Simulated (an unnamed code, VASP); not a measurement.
**Cross-check of H19C35 (amorphous C:H with 35 at. % H) between VASP and the unnamed code**

Aim: how closely do two programs agree when they are given the same cell, functional and k mesh? Of the first pair: The structure shown is the start of the unnamed-code relaxation below; VASP solves that cell, so the two are compared at the walk's first step.

Main program and level: unnamed code; plane waves, with VASP 6.6.1 beside it; PBE with D3(BJ).

## Step 1: The starting structure

The cell holds 108 atoms: 70 C and 38 H. Cell: a = 9.752 Å, b = 9.752 Å, c = 9.752 Å, α = 90.0°, β = 90.0°, γ = 90.0°. 108 atoms (70 C, 38 H) packed at random and pushed apart as soft spheres at 1.57 g/cm^3; MD (Langevin at fixed volume unless said) with the MACE-MP-0b2 small potential (Batatia et al., arXiv:2401.00096), steps of 0.6 fs: 0.273 ps at 4500 K, 4500 to 2700 K in 0.273 ps, 2700 to 300 K in 0.78 ps; then atoms relaxed.

## Step 2: unnamed code: relaxation, PBE with D3(BJ)

The unnamed code runs on its default PAW (the set named soft_2) files.

The two programs are compared at the cell with which this relaxation starts, whose forces are those of its first step.

Input file input.yaml:

```yaml
crystal:
  lattice:
    - [9.75171, 0.0, 0.0]
    - [0.0, 9.75171, 0.0]
    - [0.0, 0.0, 9.75171]
  atoms:
    - { symbol: C, position: [0.90348, 0.26205, 0.01792] }
    - { symbol: C, position: [0.10677, 0.78445, 0.92013] }
    - { symbol: C, position: [0.22714, 0.99716, 0.73434] }
    - { symbol: C, position: [0.21475, 0.1244, 0.24937] }
    - { symbol: C, position: [0.93467, 0.93058, 0.3271] }
    - { symbol: C, position: [0.86716, 0.9466, 0.05787] }
    - { symbol: C, position: [0.12694, 0.32446, 0.76248] }
    - { symbol: C, position: [0.6135, 0.12544, 0.2989] }
    - { symbol: C, position: [0.81414, 0.42838, 0.54396] }
    - { symbol: C, position: [0.01254, 0.79939, 0.34002] }
    - { symbol: C, position: [0.06463, 0.68613, 0.02189] }
    - { symbol: C, position: [0.14491, 0.56541, 0.06952] }
    - { symbol: C, position: [0.95965, 0.71444, 0.10847] }
    - { symbol: C, position: [0.1151, 0.56539, 0.22631] }
    - { symbol: C, position: [0.28677, 0.10794, 0.79786] }
    - { symbol: C, position: [0.47652, 0.05496, 0.50671] }
    - { symbol: C, position: [0.31838, 0.07333, 0.30328] }
    - { symbol: C, position: [0.31433, 0.67324, 0.54049] }
    - { symbol: C, position: [0.7472, 0.03209, 0.71672] }
    - { symbol: C, position: [0.42118, 0.67263, 0.64537] }
    - { symbol: C, position: [0.63696, 0.31055, 0.10738] }
    - { symbol: C, position: [0.10244, 0.92567, 0.96894] }
    - { symbol: C, position: [0.98849, 0.00409, 0.00243] }
    - { symbol: C, position: [0.00541, 0.1537, 0.99377] }
    - { symbol: C, position: [0.50657, 0.85231, 0.82006] }
    - { symbol: C, position: [0.48075, 0.97203, 0.88352] }
    - { symbol: C, position: [0.59623, 0.25053, 0.97161] }
    - { symbol: C, position: [0.93067, 0.34072, 0.13492] }
    - { symbol: C, position: [0.76147, 0.02915, 0.11024] }
    - { symbol: C, position: [0.1039, 0.80389, 0.44656] }
[... 72 atom lines left out ...]
    - { symbol: H, position: [0.56335, 0.15095, 0.71589] }
    - { symbol: H, position: [0.90213, 0.60979, 0.29833] }
    - { symbol: H, position: [0.95277, 0.637, 0.65123] }
    - { symbol: H, position: [0.32221, 0.46147, 0.36602] }
    - { symbol: H, position: [0.40397, 0.58232, 0.71153] }
    - { symbol: H, position: [0.09011, 0.89116, 0.51608] }
kpoints:
  mp_grid: { grid: [1, 1, 1] }
hamiltonian:
  xc: pbe
  dispersion: d3bj
scf:
  occupations: { method: fermi_dirac, width: 0.025 }
output:
  forces: true
relax:
  f_tol: 0.04
  max_steps: 250
  cell: {}
```

The run is started by

```sh
$ dft run input.yaml --threads 4 --pin off --max-ram 8192MiB --backend cpu --events-out ev --progress --plain --runs-dir out
```

Numbers of over 12 decimals in the logs are rounded to 6 here.

Log:

```text
Engine: dft, aarch64-unknown-linux-gnu
Pseudopotentials: kind: paw
Pseudopotential: C, paw, valence charge 4, recommended cutoff 420 eV (normal), C.paw
Pseudopotential: H, paw, valence charge 1, recommended cutoff 420 eV (normal), H.paw
Functional definition: PBE
  parameter kappa = 0.804
  parameter beta = 0.066725
  exchange = pbe_x(kappa = kappa, mu = beta*pi^2/3)
  correlation = pbe_c(beta = beta)
Crystal: 108 atoms, lattice volume = 927.347 Å³
Basis set: ecut = 420 eV, 18037 PW (Γ), exchange–correlation on 144×144×144 points (8 copies of the dense FFT grid, shifted against one another)
Bands: 267, of which v1, the nominal top of the filled ones, is band 159 counted from 1 (158 counted from 0)
Symmetry: 1 space group operations
Space group: P1 (ITA 1), of the structure as read, at distance tolerance 9.8e-5 Å
k-points: 1
Non-local potential: C, projectors of the file, l = 0: 2, l = 1: 2, l = 2: 1
Non-local potential: H, projectors of the file, l = 0: 2, l = 1: 1
PAW form: soft (Blöchl's): semilocal exchange-correlation on the pseudo side does not see the compensation charge
PAW one-centre angular grid: C, 110 points (default); XC on 64 Gauss nodes
PAW one-centre angular grid: H, 110 points (default); XC on 64 Gauss nodes
Initial density: superposition of atomic densities (neutral atoms: chi_scale 0, normalization atom), corrected by the library's trained network
Initial wavefunctions: pseudopotential atomic-orbital guess
Functional: x = pbe(κ = 0.804, μ = 0.219515), c = pbe(β = 0.066725)
SCF iter   1: F=—  HF=-18132.581604 eV  |F-HF|=—  |Δ(HF+E_count)|=         —  Δρ=1.46e-2  dr2=3.59e0  ethr=1.77e-3  ⟨swp⟩=6.0  Hψ=1206  notcnv=0  defer=51
preconditioner: auto → LDOS  [insulator: Δε(μ)=0.197 eV  Ē_g=14.863 eV  σ=0.025 eV  W_gap=0.96  n_scr=178 (ndim 8)  ℏωp=21.7 eV  f_vac=0.101  D(μ)=3.06/eV (n_scr^D=6)  ε∞_Penn≈3.1  β→1.0]
SCF iter   2: F=—  HF=-18133.268317 eV  |F-HF|=—  |Δ(HF+E_count)|=   6.87e-1  Δρ=2.24e-2  dr2=1.14e1  ethr=1.13e-3  ⟨swp⟩=3.0  Hψ=430  notcnv=0  defer=100  recentre
SCF iter   3: F=—  HF=-18132.084576 eV  |F-HF|=—  |Δ(HF+E_count)|=    1.18e0  Δρ=5.72e-3  dr2=5.08e-1  ethr=1.13e-3  ⟨swp⟩=2.0  Hψ=292  notcnv=0  defer=100
SCF iter   4: F=—  HF=-18132.022715 eV  |F-HF|=—  |Δ(HF+E_count)|=   6.19e-2  Δρ=1.79e-3  dr2=5.95e-2  ethr=1.60e-4  ⟨swp⟩=2.0  Hψ=317  notcnv=0  defer=97
SCF iter   5: F=—  HF=-18132.015481 eV  |F-HF|=—  |Δ(HF+E_count)|=   7.23e-3  Δρ=5.62e-4  dr2=3.62e-3  ethr=1.87e-5  ⟨swp⟩=2.0  Hψ=279  notcnv=0  defer=97
SCF iter   6: F=—  HF=-18132.015406 eV  |F-HF|=—  |Δ(HF+E_count)|=   7.52e-5  Δρ=3.00e-4  dr2=1.29e-3  ethr=1.14e-6  ⟨swp⟩=2.0  Hψ=311  notcnv=0  defer=97
SCF iter   7: F=—  HF=-18132.015294 eV  |F-HF|=—  |Δ(HF+E_count)|=   1.11e-4  Δρ=1.30e-4  dr2=2.17e-4  ethr=4.06e-7  ⟨swp⟩=2.0  Hψ=309  notcnv=0  defer=97
SCF iter   8: F=—  HF=-18132.015267 eV  |F-HF|=—  |Δ(HF+E_count)|=   2.70e-5  Δρ=6.05e-5  dr2=4.14e-5  ethr=6.84e-8  ⟨swp⟩=2.0  Hψ=309  notcnv=0  defer=97
SCF iter   9: F=—  HF=-18132.016341 eV  |F-HF|=—  |Δ(HF+E_count)|=   1.07e-3  Δρ=3.37e-5  dr2=1.58e-5  ethr=1.30e-8  ⟨swp⟩=2.0  Hψ=283  notcnv=0  defer=97
SCF iter  10: F=—  HF=-18132.016340 eV  |F-HF|=—  |Δ(HF+E_count)|=   1.00e-6  Δρ=1.66e-5  dr2=3.46e-6  ethr=4.97e-9  ⟨swp⟩=2.0  Hψ=284  notcnv=0  defer=97
SCF iter  11: F=—  HF=-18132.016340 eV  |F-HF|=—  |Δ(HF+E_count)|=   2.74e-7  Δρ=7.26e-6  dr2=6.39e-7  ethr=1.09e-9  ⟨swp⟩=2.0  Hψ=287  notcnv=0  defer=97
SCF iter  12: F=—  HF=-18132.016340 eV  |F-HF|=—  |Δ(HF+E_count)|=   2.72e-8  Δρ=3.34e-6  dr2=1.25e-7  ethr=2.01e-10  ⟨swp⟩=3.0  Hψ=390  notcnv=0  defer=97
SCF iter  13: F=-18132.016340 eV  HF=-18132.016340 eV  |F-HF|=1.59e-8  |Δ(HF+E_count)|=   9.74e-9  Δρ=1.51e-6  dr2=2.62e-8  ethr=3.14e-11  ⟨swp⟩=4.0  Hψ=590  notcnv=0
SCF 1 converged in 13 iterations: F = -18132.016340 eV  dr2 = 2.62e-8
  greatest PAW one-centre occupation: 0.706 electrons in one spin orbital (limit 2), on the C atom at site 3 (counted from 0), in its partial waves of l = 0
relax step   1: F+E_penalty+E_count = -18132.01633955 eV  Δ(F+E_penalty+E_count) = +0.000e0 eV  max|allowed force component| = 4.764e0 eV/Å  Δτ_max = 0.0000 Å  P = +0.407 GPa  Ω = 927.347 Å³  (13 SCF iters, dr2 threshold 1.00e-7 eV, accepted)
Crystal: 108 atoms, lattice volume = 929.207 Å³
Basis set: ecut = 420 eV, 18153 PW (Γ), exchange–correlation on 144×144×144 points (8 copies of the dense FFT grid, shifted against one another)
Initial density: handed on by an earlier stage of this run
Initial wavefunctions: those handed on with the density
iter 1 solved again at ethr=5.14e-4 eV; its pass at ethr=3.10e-3 eV (dr2=1.63e0 eV) is discarded
SCF iter   1: F=—  HF=-18134.845896 eV  |F-HF|=—  |Δ(HF+E_count)|=         —  Δρ=1.52e-2  dr2=1.63e0  ethr=5.14e-4  ⟨swp⟩=5.0  Hψ=1394  notcnv=0
[...]
- { symbol: C, position: [0.116275, 0.770511, 0.953555] }
    - { symbol: C, position: [0.223406, 0.972758, 0.773979] }
    - { symbol: C, position: [0.194338, 0.097123, 0.260575] }
    - { symbol: C, position: [0.934413, 0.934982, 0.289507] }
    - { symbol: C, position: [0.895992, 0.951668, 0.114764] }
    - { symbol: C, position: [0.131841, 0.325199, 0.741832] }
    - { symbol: C, position: [0.609554, 0.149671, 0.265464] }
    - { symbol: C, position: [0.787041, 0.444910, 0.551785] }
    - { symbol: C, position: [0.010433, 0.795220, 0.338480] }
    - { symbol: C, position: [0.061015, 0.671156, 0.038172] }
    - { symbol: C, position: [0.146544, 0.553597, 0.110489] }
    - { symbol: C, position: [0.955940, 0.701209, 0.105067] }
    - { symbol: C, position: [0.106957, 0.552055, 0.263669] }
    - { symbol: C, position: [0.274307, 0.096582, 0.808209] }
    - { symbol: C, position: [0.506037, 0.051169, 0.475823] }
    - { symbol: C, position: [0.310194, 0.054006, 0.283596] }
    - { symbol: C, position: [0.298234, 0.644179, 0.586614] }
    - { symbol: C, position: [0.741379, 0.039791, 0.710347] }
    - { symbol: C, position: [0.405457, 0.625710, 0.704459] }
    - { symbol: C, position: [0.622547, 0.337597, 0.078516] }
    - { symbol: C, position: [0.103347, 0.912419, 0.997494] }
    - { symbol: C, position: [1.002723, -0.00174469, 0.038004] }
    - { symbol: C, position: [0.00989636, 0.143262, 1.018450] }
    - { symbol: C, position: [0.497994, 0.857776, 0.758550] }
[...]
- { symbol: C, position: [0.197960, 0.740001, 0.853082] }
    - { symbol: C, position: [0.273023, 0.274509, 0.514282] }
    - { symbol: C, position: [0.846407, 0.816814, 0.656145] }
    - { symbol: C, position: [0.982169, 0.656499, 0.259860] }
    - { symbol: C, position: [0.036541, 0.306366, 0.263054] }
    - { symbol: C, position: [0.091978, 0.218421, 0.942953] }
    - { symbol: C, position: [0.637549, 0.401445, 0.333143] }
    - { symbol: C, position: [0.619664, 0.116796, 0.430889] }
    - { symbol: H, position: [0.386878, 0.778522, 0.106688] }
    - { symbol: H, position: [0.660866, 0.436561, 0.063695] }
    - { symbol: H, position: [0.351899, 0.934592, 0.471795] }
    - { symbol: H, position: [0.367248, 0.270599, 0.580047] }
    - { symbol: H, position: [0.593289, 0.630663, 0.098775] }
    - { symbol: H, position: [0.054958, 0.326515, -0.053532] }
    - { symbol: H, position: [0.531819, 0.00386131, 0.581264] }
    - { symbol: H, position: [0.249820, 0.567101, 0.112232] }
    - { symbol: H, position: [0.777115, 0.00891563, 0.820854] }
    - { symbol: H, position: [0.763172, 0.791981, 0.106059] }
    - { symbol: H, position: [0.880867, 0.263447, 0.816591] }
    - { symbol: H, position: [0.184680, 0.968877, 0.979595] }
    - { symbol: H, position: [0.402598, 0.261139, -0.00183451] }
    - { symbol: H, position: [0.581527, 0.814470, 0.708618] }
    - { symbol: H, position: [0.713121, 0.554760, 0.863623] }
    - { symbol: H, position: [0.514192, 0.834044, 0.229147] }
    - { symbol: H, position: [0.825262, 0.815019, 0.942685] }
    - { symbol: H, position: [0.183455, 0.600577, 0.331079] }
    - { symbol: H, position: [0.129347, 0.455954, 0.054663] }
    - { symbol: H, position: [0.920207, 0.835194, 0.747045] }
    - { symbol: H, position: [0.498945, 0.602107, 0.664409] }
    - { symbol: H, position: [0.394784, 0.740595, 0.292625] }
    - { symbol: H, position: [0.867893, 0.438079, 0.155424] }
    - { symbol: H, position: [0.682268, 0.623912, 0.883365] }
[...]
- { symbol: H, position: [0.726450, 0.077471, -0.00791497] }
    - { symbol: H, position: [0.655150, 0.900008, 0.415458] }
    - { symbol: H, position: [0.564116, 0.166817, 0.684217] }
    - { symbol: H, position: [0.901875, 0.612430, 0.303453] }
    - { symbol: H, position: [0.923540, 0.617624, 0.694878] }
    - { symbol: H, position: [0.310016, 0.448032, 0.404610] }
    - { symbol: H, position: [0.393953, 0.541171, 0.777781] }
    - { symbol: H, position: [0.127675, 0.907558, 0.484888] }
```

Elapsed: 4.7 min, on 4 threads of Arm Neoverse V2, shared host; peak memory 1.1 GiB.

## Step 3: VASP: single point, PBE with D3(BJ), start cell, pair 1

The same cell, functional, mesh and smearing now go to VASP, with its own data sets.

Lines of VASP's logs that name or quote its potential files are left out.

Input file INCAR:

```
SYSTEM = H19C35
PREC = Accurate
ENCUT = 520
EDIFF = 1E-06
NELM = 120
ISMEAR = -1
SIGMA = 0.025
LREAL = Auto
ALGO = Normal
GGA = PE
IVDW = 12
NBANDS = 240
LORBIT = 11
LWAVE = .FALSE.
LCHARG = .FALSE.
ISIF = 2
LASPH = .TRUE.
GGA_COMPAT = .FALSE.
EFERMI = MIDGAP
NCORE = 2
```

Input file POSCAR:

```
H19C35
1.0
    9.7517100000      0.0000000000      0.0000000000
    0.0000000000      9.7517100000      0.0000000000
    0.0000000000      0.0000000000      9.7517100000
C H
70 38
Direct
    0.9034825687      0.2620463488      0.0179250613
    0.1067710176      0.7844470354      0.9201258036
    0.2271396504      0.9971584471      0.7343430024
    0.2147520794      0.1243986952      0.2493716487
    0.9346668430      0.9305752530      0.3271016058
    0.8671607339      0.9466032111      0.0578667741
    0.1269418389      0.3244559159      0.7624816571
    0.6135026575      0.1254446656      0.2989014234
    0.8141443911      0.4283761515      0.5439558806
    0.0125413902      0.7993880048      0.3400224166
    0.0646348179      0.6861258179      0.0218935961
    0.1449079187      0.5654085284      0.0695160131
    0.9596470773      0.7144388010      0.1084732831
    0.1150977623      0.5653880191      0.2263090268
    0.2867702177      0.1079400433      0.7978600676
    0.4765215537      0.0549647190      0.5067111307
    0.3183749312      0.0733307287      0.3032801427
    0.3143346141      0.6732357710      0.5404898218
    0.7472022855      0.0320866802      0.7167153248
    0.4211774140      0.6726307489      0.6453739908
    0.6369549546      0.3105506624      0.1073760397
    0.1024435714      0.9256735485      0.9689377555
    0.9884933001      0.0040915901      0.0024303430
    0.0054144350      0.1536961210      0.9937744252
    0.5065675661      0.8523120560      0.8200613021
    0.4807464537      0.9720346483      0.8835168396
    0.5962338913      0.2505304198      0.9716142092
    0.9306675445      0.3407197302      0.1349199269
    0.7614664505      0.0291538612      0.1102370764
    0.1038997263      0.8038897793      0.4465575781
[... 72 atom lines left out ...]
    0.5633473514      0.1509478850      0.7158949559
    0.9021289599      0.6097904880      0.2983271652
    0.9527662328      0.6369959730      0.6512293741
    0.3222101560      0.4614677836      0.3660178574
    0.4039701755      0.5823183831      0.7115264913
    0.0901072735      0.8911565254      0.5160838458
```

Input file KPOINTS:

```
Automatic mesh
0
Gamma
1 1 1
0 0 0
```

The projector-augmented-wave data sets are C and H (PBE family, release 64).

The run is started by

```sh
$ mpirun -np 8 vasp_gam
```

Log:

```text
[banner, memory and clock lines left out]
running    8 mpi-ranks, on    1 nodes
[...]
LDA part: xc-table for (Slater+PW92), standard interpolation
 POSCAR, INCAR and KPOINTS ok, starting setup
[...]
entering main loop
       N       E                     dE             d eps       ncg     rms          rms(c)
DAV:   1     0.211541894671E+04    0.21154E+04   -0.17208E+05   480   0.127E+03
DAV:   2    -0.547961296313E+03   -0.26634E+04   -0.24896E+04   592   0.296E+02
DAV:   3    -0.776030618174E+03   -0.22807E+03   -0.22327E+03   600   0.857E+01
DAV:   4    -0.781952922058E+03   -0.59223E+01   -0.58848E+01   592   0.151E+01
[...]
DAV:  19    -0.726205704233E+03   -0.62115E-05   -0.28535E-05   520   0.122E-02    0.810E-03
DAV:  20    -0.726205705920E+03   -0.16866E-05   -0.67312E-06   576   0.569E-03    0.538E-03
DAV:  21    -0.726205706589E+03   -0.66901E-06   -0.36971E-06   376   0.299E-03
   1 F= -.73743185E+03 E0= -.73742265E+03  d E =-.184070E-01
```

(Part 1 of 2 ends here.)

[Lines on the potential files, build, host, timing and source positions are cut from VASP's logs without a mark.]

[Logs are printed without paths, hosts, clocks, repeated set-up lines and the standing remarks that a program may print on its own settings, such as how far it seeks lower states.]

[Hosts, paths, dates, database ids (printed as entryN), source tags and the programs' standing remarks are cut or masked in the printed files.]

[VASP runs that did not converge can be left out without a line of their own.]
